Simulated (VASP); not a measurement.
# ZrZn (P4/mmm) in VASP: a series of runs

The runs below take ZrZn through electric field gradients, with PBEsol.

Program: VASP 6.6.1. These are calculated values, not measurements. Logs are shortened: lines on timing, memory, paths and dates and some standing lists are left out, and cuts for length are marked.

## Step 1: The cell of the first run

It takes space group P4/mmm (No. 123, tetragonal). The conventional cell has a = 3.336 Å, b = 3.336 Å, c = 3.403 Å, α = 90.00°, β = 90.00°, γ = 90.00°. Within 3.8 Å of Zr (site symmetry 4/mmm) lie 8 Zn at 2.91 Å and 6 Zr at 3.34 to 3.40 Å. Zn (site symmetry 4/mmm) has 8 Zr at 2.91 Å and 6 Zn at 3.34 to 3.40 Å within 3.8 Å.

## Step 2: Electric field gradients, PBEsol (zz strain of +2 %)

The input, INCAR:

```
SYSTEM = ZrZn
ALGO = Normal
EDIFF = 1E-8
ENCUT = 520
GGA = PS
ISIF = 2
ISMEAR = -1
LASPH = .TRUE.
LCHARG = .FALSE.
LEFG = .TRUE.
LREAL = .FALSE.
LWAVE = .FALSE.
NBANDS = 19
NELM = 100
PREC = Accurate
SIGMA = 0.08
```

The input, KPOINTS:

```
k-points
0
G
  10 10 10
  0 0 0
```

The input, POSCAR:

```
ZrZn
1.0
    3.3360000000      0.0000000000      0.0000000000
    0.0000000000      3.3360000000      0.0000000000
    0.0000000000      0.0000000000      3.4027200000
Zr Zn
1 1
Direct
    0.5000000000      0.5000000000      0.5000000000
    0.0000000000      0.0000000000      0.0000000000
```

Potentials or basis: VASP PAW PBE potentials, release 64 (Zr_sv, Zn).

Command:

```sh
$ cat potpaw_PBE.64/Zr_sv/POTCAR potpaw_PBE.64/Zn/POTCAR > POTCAR
$ mpirun -np 1 vasp_std > vasp.out
```

OUTCAR:

```text
SYSTEM = ZrZn
   EDIFF = 1E-8
   ENCUT = 520
   GGA = PS
   ISIF = 2
   ISMEAR = -1
   LASPH = .TRUE.
   LREAL = .FALSE.
   NELM = 100
   PREC = Accurate

 ion  position               nearest neighbor table
   1  0.500  0.500  0.500-   2 2.91   2 2.91   2 2.91   2 2.91   2 2.91   2 2.91   2 2.91   2 2.91

   2  0.000  0.000  0.000-   1 2.91   1 2.91   1 2.91   1 2.91   1 2.91   1 2.91   1 2.91   1 2.91

  LATTYP: Found a simple tetragonal cell.
 ALAT       =     3.3360000000
 C/A-ratio  =     1.0200000000

  Lattice vectors:

 A1 = (   3.3360000000,   0.0000000000,   0.0000000000)
 A2 = (   0.0000000000,   3.3360000000,   0.0000000000)
 A3 = (   0.0000000000,   0.0000000000,   3.4027200000)

Analysis of symmetry for initial positions (statically):
=====================================================================
 Subroutine PRICEL returns:
 Original cell was already a primitive cell.

 Routine SETGRP: Setting up the symmetry group for a
 simple tetragonal supercell.

 Subroutine GETGRP returns: Found 16 space group operations
 (whereof 16 operations were pure point group operations)
 out of a pool of 16 trial point group operations.

The static configuration has the point symmetry D_4h.

Analysis of symmetry for dynamics (positions and initial velocities):
=====================================================================
 Subroutine PRICEL returns:
 Original cell was already a primitive cell.

 Routine SETGRP: Setting up the symmetry group for a
 simple tetragonal supercell.

 Subroutine GETGRP returns: Found 16 space group operations
 (whereof 16 operations were pure point group operations)
 out of a pool of 16 trial point group operations.

The dynamic configuration has the point symmetry D_4h.

 Subroutine INISYM returns: Found 16 space group operations
 (whereof 16 operations are pure point group operations),
 and found     1 'primitive' translations

----------------------------------------------------------------------------------------

                                     Primitive cell

  volume of cell :      37.8685

  direct lattice vectors                    reciprocal lattice vectors
     3.336000000  0.000000000  0.000000000     0.299760192  0.000000000  0.000000000
[... 115 lines left out ...]
   LEPSILON=     F    determine dielectric tensor
   LRPA    =     F    only Hartree local field effects (RPA)
 non-spin polarized calculation
  energy-cutoff  :      520.00
  volume of cell :       37.87
 maximum number of plane-waves:      1033
 NGX is ok and might be reduce to    28
   NGX = 13   NGY = 13   NGZ = 13

 number of electron      23.9999994 magnetization

 Free energy of the ion-electron system (eV)
  ---------------------------------------------------
  ext. energy  EPLUGINS =         0.00000000
  ---------------------------------------------------
  free energy    TOTEN  =       -11.22964871 eV

  energy without entropy =      -11.21435772  energy(sigma->0) =      -11.22200321

 E-fermi :   6.4707     XC(G=0): -11.4921

 val. band max:        6.4599967396   @ k =   0.5000   0.0000   0.3000
 cond. band min:       6.4840583179   @ k =   0.3000   0.0000   0.5000
 fundamental gap:      0.0240615782
 Fermi energy:         6.4707305786

 k-point     1 :       0.0000    0.0000    0.0000
  band No.  band energies     occupation
      1     -42.3963      2.00000
      2     -20.3146      2.00000
      3     -20.2704      2.00000
      4     -20.2704      2.00000
      5      -1.3235      2.00000
      6      -0.7542      2.00000
[... 505 lines left out ...]
      6      -0.6572      2.00000
[... 11 lines left out ...]
     18      14.2308      0.00000
     19      17.4987      0.00000

 [... further k-points ...]
[... 5 lines left out ...]
  --------------------------------------------------------------------------------------
  -------------------------------------------------------------------------------------
  Total       -1.3441686     -1.3441686     -1.5185336      0.0000000      0.0000000      0.0000000
  in kB      -56.8703653    -56.8703653    -64.2475662      0.0000000      0.0000000      0.0000000
  external PRESSURE =     -59.3294323 kB  Pullay stress =       0.0000000 kB

 VOLUME and BASIS-vectors are now :
 -----------------------------------------------------------------------------
  energy-cutoff  :      520.00
  volume of cell :       37.87
      direct lattice vectors                 reciprocal lattice vectors
     3.336000000  0.000000000  0.000000000     0.299760192  0.000000000  0.000000000
     0.000000000  3.336000000  0.000000000     0.000000000  0.299760192  0.000000000
     0.000000000  0.000000000  3.402720000     0.000000000  0.000000000  0.293882541

 POSITION                                       TOTAL-FORCE (eV/Angst)
 -----------------------------------------------------------------------------------
      1.66800      1.66800      1.70136         0.000000      0.000000      0.000000
      0.00000      0.00000      0.00000         0.000000      0.000000      0.000000
 -----------------------------------------------------------------------------------
    total drift:                               -0.000000      0.000000      0.000000

  FREE ENERGIE OF THE ION-ELECTRON SYSTEM (eV)
  ---------------------------------------------------
  free  energy   TOTEN  =       -11.2296487051 eV

  energy  without entropy=      -11.2143577182  energy(sigma->0) =      -11.22200321

 Electric field gradients (V/A^2)
---------------------------------------------------------------------
 ion       V_xx      V_yy      V_zz      V_xy      V_xz      V_yz
---------------------------------------------------------------------
   1      -0.877    -0.877     1.755     0.000    -0.000    -0.000
   2      -0.069    -0.069     0.137     0.000     0.000     0.000
---------------------------------------------------------------------

 Electric field gradients after diagonalization (V/A^2)
 (convention: |V_zz| > |V_xx| > |V_yy|)
----------------------------------------------------------------------
 ion       V_xx      V_yy      V_zz     asymmetry (V_yy - V_xx)/ V_zz
----------------------------------------------------------------------
   1      -0.877    -0.877     1.755       0.000
   2      -0.069    -0.069     0.137       0.000
----------------------------------------------------------------------

           NMR quadrupolar parameters

 Cq : quadrupolar parameter    Cq=e*Q*V_zz/h
 eta: asymmetry parameters     (V_yy - V_xx)/ V_zz
 Q  : nuclear electric quadrupole moment in mb (millibarn)
----------------------------------------------------------------------
 ion       Cq(MHz)       eta       Q (mb)
----------------------------------------------------------------------
   1       0.004       0.000       1.000
   2       0.000       0.000       1.000
----------------------------------------------------------------------
```

stdout:

```text
POSCAR found type information on POSCAR ZrZn
 POSCAR found :  2 types and       2 ions
 scaLAPACK will be used
 -----------------------------------------------------------------------------
|                                                                             |
|                                                                             |
|     You enforced a specific xc type in the INCAR file but a different       |
|     I HOPE YOU KNOW WHAT YOU ARE DOING!                                     |
|                                                                             |
 -----------------------------------------------------------------------------

 LDA part: xc-table for (Slater+PW92), standard interpolation
 POSCAR, INCAR and KPOINTS ok, starting setup
 FFT: planning ... GRIDC
 FFT: planning ... GRID_SOFT
 FFT: planning ... GRID
 WAVECAR not read
 entering main loop
ion   1

ion   2
```

Wall time 62 s (1 thread of Intel Xeon Platinum 8375C at 2.90GHz (Ice Lake), shared host); peak memory 0.23 GiB.

What came out:

- Free energy: -11.2296 eV
- Pressure: -5.9 GPa
- Band gap on the k mesh: zero (bands 12 and 13 overlap by 0.37 eV)
- Largest electric field gradient by atom: Zr +1.8; Zn +0.1 V/Å²

Stress tensor (GPa, compression positive):
```
-5.69  0.00  0.00
 0.00 -5.69  0.00
 0.00  0.00 -6.42
```

Electric field gradients, principal values (V/Å²):
```csv
atom,least,middle,greatest (by size)
1 Zr,-0.877,-0.877,1.755
2 Zn,-0.069,-0.069,0.137
```

Caveat: the cell differs from its parent crystal (zz strain of +2 %); the cell stands under tension; without QUAD_EFG the Cq values of the log hold for a quadrupole moment of 1 mb, not for the nuclei; the PAW data sets were made with another functional, which shifts forces and pressure a little.

## Step 3: Electric field gradients, PBEsol (zz strain of +2 %)

The input, INCAR:

```
PREC = Accurate
ENCUT = 520
EDIFF = 1E-8
ISMEAR = -1
SIGMA = 0.08
LREAL = False
LASPH = True
NELM = 100
ALGO = Normal
ISIF = 2
LWAVE = False
LCHARG = False
GGA = PS
LEFG = True
NBANDS = 19
```

The input, KPOINTS:

```
Automatic mesh
0
Gamma
  10 10 10
```

POSCAR is that of step 2.

Potentials or basis: VASP PAW PBE potentials, release 64 (Zr_sv, Zn).

Command:

```sh
$ cat potpaw_PBE.64/Zr_sv/POTCAR potpaw_PBE.64/Zn/POTCAR > POTCAR
$ mpirun -np 1 vasp_std > vasp.out
```

OUTCAR:

```text
PREC = Accurate
   ENCUT = 520
   EDIFF = 1E-8
   ISMEAR = -1
   LREAL = False
   LASPH = True
   NELM = 100
   ISIF = 2
   GGA = PS

 ion  position               nearest neighbor table
   1  0.500  0.500  0.500-   2 2.91   2 2.91   2 2.91   2 2.91   2 2.91   2 2.91   2 2.91   2 2.91

   2  0.000  0.000  0.000-   1 2.91   1 2.91   1 2.91   1 2.91   1 2.91   1 2.91   1 2.91   1 2.91

  LATTYP: Found a simple tetragonal cell.
 ALAT       =     3.3360000000
 C/A-ratio  =     1.0200000000

  Lattice vectors:

 A1 = (   3.3360000000,   0.0000000000,   0.0000000000)
 A2 = (   0.0000000000,   3.3360000000,   0.0000000000)
 A3 = (   0.0000000000,   0.0000000000,   3.4027200000)

Analysis of symmetry for initial positions (statically):
=====================================================================
 Subroutine PRICEL returns:
 Original cell was already a primitive cell.

 Routine SETGRP: Setting up the symmetry group for a
 simple tetragonal supercell.

 Subroutine GETGRP returns: Found 16 space group operations
 (whereof 16 operations were pure point group operations)
 out of a pool of 16 trial point group operations.

The static configuration has the point symmetry D_4h.

Analysis of symmetry for dynamics (positions and initial velocities):
=====================================================================
 Subroutine PRICEL returns:
 Original cell was already a primitive cell.

 Routine SETGRP: Setting up the symmetry group for a
 simple tetragonal supercell.

 Subroutine GETGRP returns: Found 16 space group operations
 (whereof 16 operations were pure point group operations)
[... 158 lines left out ...]
  band No.  band energies     occupation
      1     -42.3963      2.00000
      2     -20.3146      2.00000
      3     -20.2704      2.00000
      4     -20.2704      2.00000
      5      -1.3235      2.00000
      6      -0.7542      2.00000
[... 505 lines left out ...]
      6      -0.6572      2.00000
[... 11 lines left out ...]
     18      14.2308      0.00000
     19      17.4987      0.00000

 [... further k-points ...]

------------------------ aborting loop because EDIFF is reached ----------------------------------------

  FORCE on cell =-STRESS in cart. coord.  units (eV):
  Direction    XX          YY          ZZ          XY          YZ          ZX
  --------------------------------------------------------------------------------------
  -------------------------------------------------------------------------------------
  Total       -1.3441686     -1.3441686     -1.5185336      0.0000000      0.0000000      0.0000000
  in kB      -56.8703653    -56.8703653    -64.2475662      0.0000000      0.0000000      0.0000000
  external PRESSURE =     -59.3294323 kB  Pullay stress =       0.0000000 kB

 VOLUME and BASIS-vectors are now :
 -----------------------------------------------------------------------------
  energy-cutoff  :      520.00
  volume of cell :       37.87
      direct lattice vectors                 reciprocal lattice vectors
     3.336000000  0.000000000  0.000000000     0.299760192  0.000000000  0.000000000
     0.000000000  3.336000000  0.000000000     0.000000000  0.299760192  0.000000000
     0.000000000  0.000000000  3.402720000     0.000000000  0.000000000  0.293882541

 POSITION                                       TOTAL-FORCE (eV/Angst)
 -----------------------------------------------------------------------------------
      1.66800      1.66800      1.70136         0.000000      0.000000      0.000000
      0.00000      0.00000      0.00000         0.000000      0.000000      0.000000
 -----------------------------------------------------------------------------------
    total drift:                               -0.000000      0.000000      0.000000

  FREE ENERGIE OF THE ION-ELECTRON SYSTEM (eV)
  ---------------------------------------------------
  free  energy   TOTEN  =       -11.2296487051 eV

  energy  without entropy=      -11.2143577182  energy(sigma->0) =      -11.22200321

 Electric field gradients (V/A^2)
---------------------------------------------------------------------
 ion       V_xx      V_yy      V_zz      V_xy      V_xz      V_yz
---------------------------------------------------------------------
   1      -0.877    -0.877     1.755     0.000    -0.000    -0.000
   2      -0.069    -0.069     0.137     0.000     0.000     0.000
---------------------------------------------------------------------

 Electric field gradients after diagonalization (V/A^2)
 (convention: |V_zz| > |V_xx| > |V_yy|)
----------------------------------------------------------------------
 ion       V_xx      V_yy      V_zz     asymmetry (V_yy - V_xx)/ V_zz
----------------------------------------------------------------------
   1      -0.877    -0.877     1.755       0.000
   2      -0.069    -0.069     0.137       0.000
----------------------------------------------------------------------

           NMR quadrupolar parameters

 Cq : quadrupolar parameter    Cq=e*Q*V_zz/h
 eta: asymmetry parameters     (V_yy - V_xx)/ V_zz
 Q  : nuclear electric quadrupole moment in mb (millibarn)
----------------------------------------------------------------------
 ion       Cq(MHz)       eta       Q (mb)
----------------------------------------------------------------------
   1       0.004       0.000       1.000
   2       0.000       0.000       1.000
----------------------------------------------------------------------
```

OSZICAR:

```text
N       E                     dE             d eps       ncg     rms          rms(c)
DAV:   1     0.186948548724E+03    0.18695E+03   -0.12800E+04  4852   0.161E+03
DAV:   2     0.169139775598E+01   -0.18526E+03   -0.18002E+03  4980   0.367E+02
DAV:   3    -0.114187360369E+02   -0.13110E+02   -0.12962E+02  7499   0.922E+01
DAV:   4    -0.119719319082E+02   -0.55320E+00   -0.54874E+00  6266   0.120E+01
DAV:   5    -0.119802528469E+02   -0.83209E-02   -0.83194E-02  6079   0.156E+00    0.109E+01
DAV:   6    -0.113111321659E+02    0.66912E+00   -0.16512E+00  6035   0.185E+01    0.441E+00
DAV:   7    -0.112381321503E+02    0.73000E-01   -0.34414E-01  6366   0.522E+00    0.107E+00
DAV:   8    -0.112313851676E+02    0.67470E-02   -0.32776E-02  5710   0.245E+00    0.702E-01
DAV:   9    -0.112297305628E+02    0.16546E-02   -0.80265E-03  5554   0.925E-01    0.599E-02
DAV:  10    -0.112296405704E+02    0.89992E-04   -0.55169E-04  5979   0.196E-01    0.430E-02
DAV:  11    -0.112296484085E+02   -0.78380E-05   -0.23769E-05  6754   0.583E-02    0.848E-03
DAV:  12    -0.112296487512E+02   -0.34269E-06   -0.19159E-06  5893   0.185E-02    0.965E-04
DAV:  13    -0.112296487129E+02    0.38231E-07   -0.81535E-08  5610   0.200E-03    0.333E-04
DAV:  14    -0.112296487051E+02    0.78408E-08   -0.12464E-08  3846   0.127E-03
   1 F= -.11229649E+02 E0= -.11222003E+02  d E =-.152910E-01
```

Wall time 60 s (1 thread of Intel Xeon Platinum 8375C at 2.90GHz (Ice Lake), shared host); peak memory 0.23 GiB.

What came out:

```yaml
Free_energy: -11.2296 eV
Pressure: -5.9 GPa
Band_gap_on_the_k_mesh: zero (bands 12 and 13 overlap by 0.37 eV)
Largest_electric_field_gradient_by_atom: Zr +1.8; Zn +0.1 V/Å²
```

Electric field gradients, principal values (V/Å²):
| atom | least | middle | greatest (by size) |
| --- | --- | --- | --- |
| 1 Zr | -0.877 | -0.877 | 1.755 |
| 2 Zn | -0.069 | -0.069 | 0.137 |

Caveat: the cell differs from its parent crystal (zz strain of +2 %); the cell stands under tension; without QUAD_EFG the Cq values of the log hold for a quadrupole moment of 1 mb, not for the nuclei; the PAW data sets were made with another functional, which shifts forces and pressure a little.

The gap in the log of VASP goes by the Fermi energy; the results here count the filled bands.